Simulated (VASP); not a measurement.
# LiCuOF (P4/mmm) in VASP: notebook, part 2 of 2

VASP 6.6.1. The steps go on from the part before.

### 4 Single point, r2SCAN

Input file POSCAR:

```
LiCuOF
1.0
    2.7944980000      0.0000000000      0.0000000000
    0.0000000000      2.7944980000      0.0000000000
    0.0000000000      0.0000000000      4.9883930000
Li Cu O F
1 1 1 1
Direct
    0.5000000000      0.5000000000      0.5000000000
    0.0000000000      0.0000000000      0.0000000000
    0.5000000000      0.5000000000      0.0000000000
    0.0000000000      0.0000000000      0.5000000000
```

Input file INCAR.step1:

```
SYSTEM = LiCuOF
PREC = Accurate ; ENCUT = 520
ISMEAR = -1 ; SIGMA = 0.1
LREAL = .FALSE. ; LASPH = .TRUE.
NELM = 80 ; NBANDS = 22
GGA = PE ; ALGO = Normal
EDIFF = 1E-4 ; LWAVE = .TRUE.
LCHARG = .FALSE.
```

Input file INCAR.step2:

```
SYSTEM = LiCuOF
PREC = Accurate ; ENCUT = 520
EDIFF = 1E-6 ; ISMEAR = -1
SIGMA = 0.1 ; LREAL = .FALSE.
LASPH = .TRUE. ; NELM = 80
ALGO = Normal ; ISIF = 2
LWAVE = .FALSE. ; LCHARG = .FALSE.
METAGGA = R2SCAN ; LMIXTAU = .TRUE.
NBANDS = 22 ; ISTART = 1
```

Input file KPOINTS:

```
regular mesh
0
G
  8 8 4
  0 0 0
```

Potentials or basis: VASP PAW PBE potentials, release 64 (Li_sv, Cu, O, F).

Command:

```bash
$ cat potpaw_PBE.64/Li_sv/POTCAR potpaw_PBE.64/Cu/POTCAR potpaw_PBE.64/O/POTCAR potpaw_PBE.64/F/POTCAR > POTCAR
$ cp INCAR.step1 INCAR
$ mpirun -np 1 vasp_std > vasp.out
$ cp INCAR.step2 INCAR
$ mpirun -np 1 vasp_std > vasp.out
```

OUTCAR:

```text
SYSTEM = LiCuOF
   PREC = Accurate
   ENCUT = 520
   EDIFF = 1E-6
   ISMEAR = -1
   LREAL = .FALSE.
   LASPH = .TRUE.
   NELM = 80
   ISIF = 2
   METAGGA = R2SCAN
   ISTART = 1

 ion  position               nearest neighbor table
   1  0.500  0.500  0.500-   4 1.98   4 1.98   4 1.98   4 1.98
   2  0.000  0.000  0.000-   3 1.98   3 1.98   3 1.98   3 1.98
   3  0.500  0.500  0.000-   2 1.98   2 1.98   2 1.98   2 1.98
   4  0.000  0.000  0.500-   1 1.98   1 1.98   1 1.98   1 1.98

  LATTYP: Found a simple tetragonal cell.
 ALAT       =     2.7944980000
 C/A-ratio  =     1.7850766041

  Lattice vectors:

 A1 = (   2.7944980000,   0.0000000000,   0.0000000000)
 A2 = (   0.0000000000,   2.7944980000,   0.0000000000)
 A3 = (   0.0000000000,   0.0000000000,   4.9883930000)

Analysis of symmetry for initial positions (statically):
=====================================================================
 Subroutine PRICEL returns:
 Original cell was already a primitive cell.

 Routine SETGRP: Setting up the symmetry group for a
 simple tetragonal supercell.

 Subroutine GETGRP returns: Found 16 space group operations
 (whereof 16 operations were pure point group operations)
 out of a pool of 16 trial point group operations.

The static configuration has the point symmetry D_4h.

Analysis of symmetry for dynamics (positions and initial velocities):
=====================================================================
 Subroutine PRICEL returns:
 Original cell was already a primitive cell.

 Routine SETGRP: Setting up the symmetry group for a
 simple tetragonal supercell.

 Subroutine GETGRP returns: Found 16 space group operations
 (whereof 16 operations were pure point group operations)
 out of a pool of 16 trial point group operations.

The dynamic configuration has the point symmetry D_4h.
[... 112 lines left out ...]
   TEBEG  =    0.0;   TEEND  =   0.0 temperature during run
   PSTRESS=    0.0 pullay stress
   NELECT =      27.0000    total number of electrons
   NUPDOWN=      -1.0000    fix difference up-down
   EMIN   =  10.00;   EMAX   =-10.00  energy-range for DOS
   EFERMI =   0.00;   METHOD = LEGACY
   ISMEAR =    -1;   SIGMA  =   0.10  broadening in eV -4-tet -1-fermi 0-gaus
   EFERMI_NEDOS =   21; number of points for ismear=-14 and -15
   IALGO  =     38    algorithm
   IMIX   =      4    mixing-type and parameters
     AMIX     =   0.40;   BMIX     =  1.00
     AMIX_MAG =   1.60;   BMIX_MAG =  1.00
  volume/ion in A,a.u.               =       9.74        65.72
  Fermi-wavevector in a.u.,A,eV,Ry     =   1.448794  2.737824 28.558687  2.099004
  Thomas-Fermi vector in A             =   2.566594
   LORBIT       =      0    0 simple, 1 ext, 2 COOP (PROOUT), +10 PAW based schemes
   METAGGA = R2SCAN    functional components
   LHFCALC =     F    Hartree Fock is set to
   AEXX    =    0.0000 exact exchange contribution
   IVDW    =     0    specifies the selected vdW correction
   LEPSILON=     F    determine dielectric tensor
   LRPA    =     F    only Hartree local field effects (RPA)
 non-spin polarized calculation
  energy-cutoff  :      520.00
  volume of cell :       38.96
 maximum number of plane-waves:      1082
 NGX is ok and might be reduce to    24
   NGX = 11   NGY = 11   NGZ = 19

 number of electron      27.0000033 magnetization

 Free energy of the ion-electron system (eV)
  ---------------------------------------------------
  ext. energy  EPLUGINS =         0.00000000
  ---------------------------------------------------
  free energy    TOTEN  =       -29.69452521 eV

  energy without entropy =      -29.64751911  energy(sigma->0) =      -29.67102216

 E-fermi :   3.0445     XC(G=0): -11.2894

 val. band max:        3.0343758457   @ k =   0.2500   0.1250   0.2500
 cond. band min:       3.0507209324   @ k =   0.3750   0.2500   0.5000
 fundamental gap:      0.0163450867
 Fermi energy:         3.0444764687

 k-point     1 :       0.0000    0.0000    0.0000
  band No.  band energies     occupation
      1     -42.6011      2.00000
      2     -21.0957      2.00000
      3     -16.8789      2.00000
      4      -2.8730      2.00000
      5      -0.8339      2.00000
      6      -0.8339      2.00000
[... 589 lines left out ...]
     21      20.1525      0.00000
     22      20.1982      0.00000

 [... further k-points ...]
[... 5 lines left out ...]
  --------------------------------------------------------------------------------------
  -------------------------------------------------------------------------------------
  Total       -1.3305332     -1.3305332     -0.5687711      0.0000000      0.0000000      0.0000000
  in kB      -54.7227629    -54.7227629    -23.3926743      0.0000000      0.0000000      0.0000000
  external PRESSURE =     -44.2794000 kB  Pullay stress =       0.0000000 kB

 VOLUME and BASIS-vectors are now :
 -----------------------------------------------------------------------------
  energy-cutoff  :      520.00
  volume of cell :       38.96
      direct lattice vectors                 reciprocal lattice vectors
     2.794498000  0.000000000  0.000000000     0.357846025  0.000000000  0.000000000
     0.000000000  2.794498000  0.000000000     0.000000000  0.357846025  0.000000000
     0.000000000  0.000000000  4.988393000     0.000000000  0.000000000  0.200465360

 POSITION                                       TOTAL-FORCE (eV/Angst)
 -----------------------------------------------------------------------------------
      1.39725      1.39725      2.49420         0.000000      0.000000      0.000000
      0.00000      0.00000      0.00000         0.000000      0.000000      0.000000
      1.39725      1.39725      0.00000         0.000000      0.000000      0.000000
      0.00000      0.00000      2.49420         0.000000      0.000000      0.000000
 -----------------------------------------------------------------------------------
    total drift:                                0.000000     -0.000000     -0.000000

  FREE ENERGIE OF THE ION-ELECTRON SYSTEM (eV)
  ---------------------------------------------------
  free  energy   TOTEN  =       -29.6945252113 eV

  energy  without entropy=      -29.6475191118  energy(sigma->0) =      -29.67102216
```

OUTCAR.step1:

```text
SYSTEM = LiCuOF
   PREC = Accurate
   ENCUT = 520
   ISMEAR = -1
   LREAL = .FALSE.
   LASPH = .TRUE.
[... 829 lines left out ...]
      0.00000      0.00000      0.00000         0.000000      0.000000      0.000000
      1.39725      1.39725      0.00000         0.000000      0.000000      0.000000
      0.00000      0.00000      2.49420         0.000000      0.000000      0.000000
 -----------------------------------------------------------------------------------
    total drift:                                0.000000     -0.000000     -0.000000

  FREE ENERGIE OF THE ION-ELECTRON SYSTEM (eV)
  ---------------------------------------------------
  free  energy   TOTEN  =       -19.0273487258 eV

  energy  without entropy=      -18.9736772109  energy(sigma->0) =      -19.00051297
```

Wall time 2.4 min (1 thread of Intel Xeon 8259CL, shared host); peak memory 0.19 GiB.

What came out:

```
Free energy            : -29.6945 eV
Band gap on the k mesh : zero (an odd number of electrons rules out a gap without spin polarisation)
```

Caveat: the cutoff is under 1.25 times the usual one of these potentials, so pressure, stress and relaxed cells hold a basis-set (Pulay) error; the PAW data sets were made with another functional, which shifts forces and pressure a little; an odd number of electrons without spin polarisation forces a metal; a magnetic or distorted state may lie lower; semilocal functionals often make such compounds metallic where correlation or magnetic order opens a gap, which also shifts bond lengths. With open d or f shells a metallic result of r2SCAN can be an artefact of self-interaction; +U or a hybrid may open a gap.

### 5 The runs side by side

```csv
level,gap on the mesh (eV)
PBEsol,none
BLYP,none
r2SCAN,none
```

Alike in all rows: task single point; potentials or basis VASP PAW PBE potentials, release 64 (Li_sv, Cu, O, F); no spin polarisation; cell as given; k mesh 8 × 8 × 4; cutoff (eV) 520; smearing fermi-dirac 0.1 eV.

Caveats: the cutoff is under 1.25 times the usual one of these potentials, so pressure, stress and relaxed cells hold a basis-set (Pulay) error; the PAW data sets were made with another functional, which shifts forces and pressure a little; an odd number of electrons without spin polarisation forces a metal; a magnetic or distorted state may lie lower; semilocal functionals often make such compounds metallic where correlation or magnetic order opens a gap, which also shifts bond lengths.

Total energies depend on the potentials used, so only differences within one code and one set of settings carry meaning.
